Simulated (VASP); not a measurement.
# HgS: electric field gradients, part 4 of 4

Wanted: the field gradients at the nuclei of HgS. The cell has space group P3_221, a computed entry that need not be the common form of this compound. The start is a computed cell from the Materials Project.

VASP 6.6.1, plane waves and PAW; the level of theory is named at each step.

So far. Step 4 (Local probes at PBE): The largest gradient is -783.3 V/Å², at Hg1. Step 4 (Local probes at PBE): The run ends at a pressure of 0.99 GPa, with forces up to 0.22 eV/Å.

## (5) Local probes at PBEsol

This step: PBEsol; plane waves and PAW (Hg, S) (VASP 6.6.1).

Field gradients probe the charge near the nuclei, so LASPH is on and the cutoff is at least 1.4 times the default of the data sets; this run is at PBEsol.

Input file INCAR:

```
SYSTEM = HgS
PREC = Accurate
ENCUT = 400
EDIFF = 1E-07
NELM = 100
ISMEAR = -1
SIGMA = 0.05
LREAL = .FALSE.
ALGO = Normal
GGA = PS
NBANDS = 33
LORBIT = 11
LWAVE = .FALSE.
LCHARG = .FALSE.
KPAR = 2
LEFG = .TRUE.
ICORELEVEL = 1
LASPH = .TRUE.
```

Input file POSCAR:

```
HgS
1.0
    4.4307081365      0.0000000000      0.0000000000
   -2.2153540683      3.8371058030      0.0000000000
    0.0000000000      0.0000000000      9.7455910000
Hg S
3 3
Direct
    0.2310625660      0.0000000000      0.6666666700
    0.7689374340      0.7689374340      0.0000000000
    0.0000000000      0.2310625660      0.3333333300
    0.5525781370      0.0000000000      0.1666666700
    0.4474218630      0.4474218630      0.5000000000
    0.0000000000      0.5525781370      0.8333333300
```

Input file KPOINTS:

```
Automatic mesh
0
Gamma
9 9 4
0 0 0
```

PAW data sets: Hg and S (PBE family, release 64).

The run is started by

```sh
$ mpirun -np 2 vasp_std
```

Output:

```text
[banner, memory and clock lines left out]
running    2 mpi-ranks, on    1 nodes
 distrk:  each k-point on    1 cores,    2 groups
 distr:  one band on    1 cores,    1 groups

 POSCAR found type information on POSCAR HgS
 POSCAR found :  2 types and       6 ions
 [... a notice as in an earlier step ...]

 LDA part: xc-table for (Slater+PW92), standard interpolation
 POSCAR, INCAR and KPOINTS ok, starting setup
 FFT: planning ... GRIDC
 FFT: planning ... GRID_SOFT
 FFT: planning ... GRID
 WAVECAR not read
 entering main loop
       N       E                     dE             d eps       ncg     rms          rms(c)
DAV:   1     0.336406686906E+03    0.33641E+03   -0.21918E+04  2838   0.119E+03
DAV:   2     0.300922509360E+01   -0.33340E+03   -0.32479E+03  3204   0.316E+02
DAV:   3    -0.171130714884E+02   -0.20122E+02   -0.20004E+02  3408   0.760E+01
DAV:   4    -0.173729091859E+02   -0.25984E+00   -0.25948E+00  3204   0.889E+00
DAV:   5    -0.173774662835E+02   -0.45571E-02   -0.45554E-02  3476   0.119E+00    0.159E+01
DAV:   6    -0.156216855220E+02    0.17558E+01   -0.47820E+00  3713   0.202E+01    0.124E+01
DAV:   7    -0.156203586058E+02    0.13269E-02   -0.14773E+00  3307   0.552E+00    0.518E+00
DAV:   8    -0.155971303734E+02    0.23228E-01   -0.16799E-01  3196   0.332E+00    0.759E-01
DAV:   9    -0.155943381852E+02    0.27922E-02   -0.22819E-02  3154   0.133E+00    0.199E-01
DAV:  10    -0.155945402055E+02   -0.20202E-03   -0.13549E-03  3233   0.199E-01    0.159E-01
DAV:  11    -0.155946097044E+02   -0.69499E-04   -0.65771E-04  3186   0.190E-01    0.434E-02
DAV:  12    -0.155945993299E+02    0.10374E-04   -0.10781E-04  3092   0.710E-02    0.274E-02
DAV:  13    -0.155946009211E+02   -0.15912E-05   -0.62319E-06  3314   0.160E-02    0.191E-02
DAV:  14    -0.155945997888E+02    0.11323E-05   -0.55166E-06  3260   0.191E-02    0.657E-03
DAV:  15    -0.155946000009E+02   -0.21207E-06   -0.11867E-06  3384   0.457E-03    0.202E-03
DAV:  16    -0.155945999615E+02    0.39389E-07   -0.17269E-08  1494   0.819E-04
ion   1
     0.0000000    -0.0000000     9.3450620    -2.4269088    -0.0000000     4.7048524
     0.0000680    -0.0000000     9.3450618    -2.4269088    -0.0000000     4.7048524
     0.0000937    -0.0000000     9.3450617    -2.4269087    -0.0000000     4.7048523
     0.0001290    -0.0000000     9.3450615    -2.4269087    -0.0000000     4.7048522
     0.0001777    -0.0000000     9.3450610    -2.4269086    -0.0000000     4.7048520

     0.0000000    -0.0000001  -535.5269074   146.4823004     0.0000000  -281.2560937
     0.0000680    -0.0000001  -534.1936278   146.1229507     0.0000000  -280.5682180
     0.0000937    -0.0000001  -533.5490715   145.9491784     0.0000000  -280.2357553
     0.0001290    -0.0000001  -532.5611178   145.6827963     0.0000000  -279.7262178
     0.0001777    -0.0000001  -531.0534420   145.2762363     0.0000000  -278.9487078

ion   2
     0.0000000     4.0745217    -4.6725310    -2.4269088     8.0930611    -2.3524262
     0.0000680     4.0745217    -4.6725309    -2.4269088     8.0930609    -2.3524262
     0.0000937     4.0745216    -4.6725309    -2.4269087     8.0930608    -2.3524262
     0.0001290     4.0745215    -4.6725307    -2.4269087     8.0930606    -2.3524261
     0.0001777     4.0745213    -4.6725305    -2.4269086     8.0930602    -2.3524260

     0.0000000  -243.5749222   267.7634537   146.4823004  -463.7799062   140.6280468
     0.0000680  -242.9792043   267.0968139   146.1229507  -462.6252522   140.2841089
     0.0000937  -242.6912832   266.7745357   145.9491784  -462.0670501   140.1178776
     0.0001290  -242.2500107   266.2805589   145.6827963  -461.2114570   139.8631088
     0.0001777  -241.5766673   265.5267210   145.2762363  -459.9057715   139.4743538

ion   3
     0.0000000    -4.0745217    -4.6725310    -2.4269088    -8.0930611    -2.3524262
     0.0000680    -4.0745217    -4.6725309    -2.4269088    -8.0930609    -2.3524262
     0.0000937    -4.0745216    -4.6725309    -2.4269087    -8.0930608    -2.3524262
     0.0001290    -4.0745215    -4.6725307    -2.4269087    -8.0930606    -2.3524261
     0.0001777    -4.0745213    -4.6725305    -2.4269086    -8.0930602    -2.3524260

     0.0000000   243.5749220   267.7634537   146.4823004   463.7799062   140.6280468
     0.0000680   242.9792041   267.0968139   146.1229507   462.6252522   140.2841089
     0.0000937   242.6912831   266.7745357   145.9491784   462.0670500   140.1178776
     0.0001290   242.2500106   266.2805589   145.6827963   461.2114570   139.8631088
     0.0001777   241.5766672   265.5267210   145.2762363   459.9057715   139.4743538

ion   4
     0.0000000    -0.0000000    -6.0500253    -2.0667218     0.0000000    -3.8502675
     0.0000369    -0.0000000    -6.0500253    -2.0667218     0.0000000    -3.8502674
     0.0000508    -0.0000000    -6.0500252    -2.0667218     0.0000000    -3.8502674
     0.0000700    -0.0000000    -6.0500252    -2.0667218     0.0000000    -3.8502674
     0.0000964    -0.0000000    -6.0500251    -2.0667217     0.0000000    -3.8502673

     0.0000000    -0.0000000  -101.8225673   -36.1221602     0.0000000   -63.1062251
     0.0000369    -0.0000000  -101.8222743   -36.1220559     0.0000000   -63.1060439
     0.0000508    -0.0000000  -101.8220962   -36.1219926     0.0000000   -63.1059338
     0.0000700    -0.0000000  -101.8218003   -36.1218873     0.0000000   -63.1057508
     0.0000964    -0.0000000  -101.8213123   -36.1217137     0.0000000   -63.1054490

ion   5
     0.0000000    -3.3344294     3.0250126    -2.0667218    -5.2394756     1.9251337
     0.0000369    -3.3344294     3.0250126    -2.0667218    -5.2394756     1.9251337
     0.0000508    -3.3344294     3.0250126    -2.0667218    -5.2394755     1.9251337
     0.0000700    -3.3344294     3.0250126    -2.0667218    -5.2394755     1.9251337
     0.0000964    -3.3344293     3.0250125    -2.0667217    -5.2394754     1.9251337

     0.0000000   -54.6515941    50.9112836   -36.1221602   -88.1809300    31.5531126
     0.0000369   -54.6514371    50.9111371   -36.1220559   -88.1806762    31.5530219
     0.0000508   -54.6513418    50.9110481   -36.1219926   -88.1805220    31.5529669
     0.0000700   -54.6511833    50.9109001   -36.1218873   -88.1802657    31.5528754
     0.0000964   -54.6509219    50.9106562   -36.1217137   -88.1798431    31.5527245

ion   6
     0.0000000     3.3344294     3.0250126    -2.0667218     5.2394756     1.9251337
     0.0000369     3.3344294     3.0250126    -2.0667218     5.2394756     1.9251337
     0.0000508     3.3344294     3.0250126    -2.0667218     5.2394755     1.9251337
     0.0000700     3.3344294     3.0250126    -2.0667218     5.2394755     1.9251337
     0.0000964     3.3344293     3.0250125    -2.0667217     5.2394754     1.9251337

     0.0000000    54.6515941    50.9112836   -36.1221602    88.1809300    31.5531126
     0.0000369    54.6514371    50.9111371   -36.1220559    88.1806762    31.5530219
     0.0000508    54.6513418    50.9110481   -36.1219926    88.1805220    31.5529669
     0.0000700    54.6511833    50.9109001   -36.1218873    88.1802657    31.5528754
     0.0000964    54.6509219    50.9106562   -36.1217137    88.1798431    31.5527245

   1 F= -.15594600E+02 E0= -.15594600E+02  d E =-.104821E-08
```

Elapsed: 39 s, on 2 MPI ranks of Intel Xeon 6975P-C (Granite Rapids), shared host; peak memory 0.58 GiB.

OUTCAR, selected parts (step 5):

```text
   NELECT =      54.0000    total number of electrons

 the core state eigenenergies are
   1-  1s -83141.3616  2s -14728.9615  2p -12696.3913  3s  -3491.7094  3p  -2904.7529
       3d  -2288.4732  4s   -764.0998  4p   -571.7378  4d   -343.8431  4f    -91.1924
       5s   -113.3725  5p    -61.7000
   2-  1s -83141.3616  2s -14728.9615  2p -12696.3913  3s  -3491.7094  3p  -2904.7529
       3d  -2288.4732  4s   -764.0998  4p   -571.7378  4d   -343.8431  4f    -91.1924
       5s   -113.3725  5p    -61.7000
   3-  1s -83141.3616  2s -14728.9615  2p -12696.3913  3s  -3491.7094  3p  -2904.7529
       3d  -2288.4732  4s   -764.0998  4p   -571.7378  4d   -343.8431  4f    -91.1924
       5s   -113.3725  5p    -61.7000
   4-  1s  -2398.1145  2s   -204.0848  2p   -148.8672
   5-  1s  -2398.1145  2s   -204.0847  2p   -148.8672
   6-  1s  -2398.1145  2s   -204.0848  2p   -148.8672

 E-fermi :   1.7345

 k-point     1 :       0.0000    0.0000    0.0000
  band No.  band energies     occupation
    ...
     23      -0.4799      2.00000
     24      -0.4799      2.00000
     25       0.6646      2.00000
     26       0.7280      2.00000
     27       0.7280      2.00000
     28       2.5705      0.00000
     29       4.2040      0.00000
     30       4.2040      0.00000
     31       5.4298      0.00000
     32       5.4298      0.00000
    ...

  Total       -1.7223403     -1.7223403     -1.9688164      0.0000000      0.0000000     -0.0000000
  in kB      -16.6549924    -16.6549924    -19.0384114      0.0000000      0.0000000     -0.0000000
  external PRESSURE =     -17.4494654 kB  Pullay stress =       0.0000000 kB

 POSITION                                       TOTAL-FORCE (eV/Angst)
 -----------------------------------------------------------------------------------
      1.02377      0.00000      6.49706        -0.002769      0.000000      0.000000
      1.70347      2.95049      0.00000         0.001384      0.002398      0.000000
     -0.51189      0.88661      3.24853         0.001384     -0.002398     -0.000000
      2.44831      0.00000      1.62427        -0.001144      0.000000      0.000000
      0.99120      1.71681      4.87280         0.000572      0.000991      0.000000
     -1.22416      2.12030      8.12133         0.000572     -0.000991     -0.000000
 -----------------------------------------------------------------------------------
    total drift:                               -0.000005      0.000044     -0.000000

  FREE ENERGIE OF THE ION-ELECTRON SYSTEM (eV)
  ---------------------------------------------------
  free  energy   TOTEN  =       -15.5945999615 eV

  energy  without entropy=      -15.5945999604  energy(sigma->0) =      -15.59459996

 Electric field gradients after diagonalization (V/A^2)
 (convention: |V_zz| > |V_xx| > |V_yy|)
----------------------------------------------------------------------
 ion       V_xx      V_yy      V_zz     asymmetry (V_yy - V_xx)/ V_zz
----------------------------------------------------------------------
   1     399.505   385.139  -784.644       0.018
   2     399.503   385.140  -784.643       0.018
   3     399.505   385.139  -784.644       0.018
   4     107.301    46.202  -153.503       0.398
   5     107.301    46.202  -153.503       0.398
   6     107.301    46.202  -153.503       0.398
----------------------------------------------------------------------

[... 9 parts as in an earlier step ...]

[... 7 further parts left out ...]
```

This step gave:

```
free energy (TOTEN) : -15.59 eV
Fermi energy        : 1.734 eV
pressure            : -1.745 GPa
```

The two shallowest core shells; atoms whose shallowest level rounds to another's at 0.01 eV are left out. Core levels, by row:

```csv
atom,shell,level below the valence-band top (eV)
Hg1,4f,91.96
Hg1,5p,62.46
S4,2s,204.8
S4,2p,149.6
```

Electric field gradients, by row:

```
atom  Vxx (V/Å²)  Vyy (V/Å²)  Vzz (V/Å²)  asymmetry
 Hg1       399.5       385.1      -784.6      0.018
 Hg2       399.5       385.1      -784.6      0.018
 Hg3       399.5       385.1      -784.6      0.018
  S4       107.3        46.2      -153.5      0.398
  S5       107.3        46.2      -153.5      0.398
  S6       107.3        46.2      -153.5      0.398
```

The largest gradient is -784.6 V/Å², at Hg1.

The run ends at a pressure of -1.74 GPa, with forces up to 0.0028 eV/Å.

## (6) Summary

This step: electric field gradients, LDA, PBE, PBEsol; plane waves and PAW (VASP 6.6.1).

Derived from the runs above.

Cost is wall time times ranks on a shared host. EFG, by row:

```csv
functional,Vzz Hg1 (V/Å²),Vzz S4 (V/Å²),cost (core minutes)
LDA,-781,-153.2,1.13
PBE,-783.3,-156.2,1.47
PBEsol,-784.6,-153.5,1.3
```

## (7) Outcome

```yaml
lda: largest |Vzz| 781 V/Å²
pbe: largest |Vzz| 783 V/Å²
pbesol: largest |Vzz| 785 V/Å²
```

In words: The largest field gradient is that at Hg1, Vzz = -781 V/Å² at LDA, with an asymmetry of 0.02. On that site the functionals span -785 to -781 V/Å², at costs of 1.1 to 1.5 core minutes. For isotopes with a quadrupole moment, the coupling follows from Vzz times that moment. Kohn-Sham core levels are too shallow against measured binding energies; only differences between inequivalent sites of one element, where there are any, carry meaning. The given cell is kept, although it stands at -3.3 GPa at LDA and ENCUT = 400 eV, which holds the mismatch of the given cell with this functional and any basis-set error; the relaxation of the atoms, at PBEsol and ENCUT = 400 eV, gave -1.7 GPa. The atoms were relaxed with other settings, and carry forces of up to 0.073 eV/Å in the first static run, at LDA. Not tabulated here, as repeats of values shown or as unfit to read for their mesh, reference level or band range: gaps (local probes, relaxation).

[Lines on the potential files, build, host, timing and source positions are cut from VASP's logs without a mark.]

[Logs are printed without paths, hosts, clocks, repeated set-up lines and the standing remarks that a program may print on its own settings, such as how far it seeks lower states.]

[Hosts, paths, dates, database ids (printed as entryN), source tags and the programs' standing remarks are cut or masked in the printed files.]
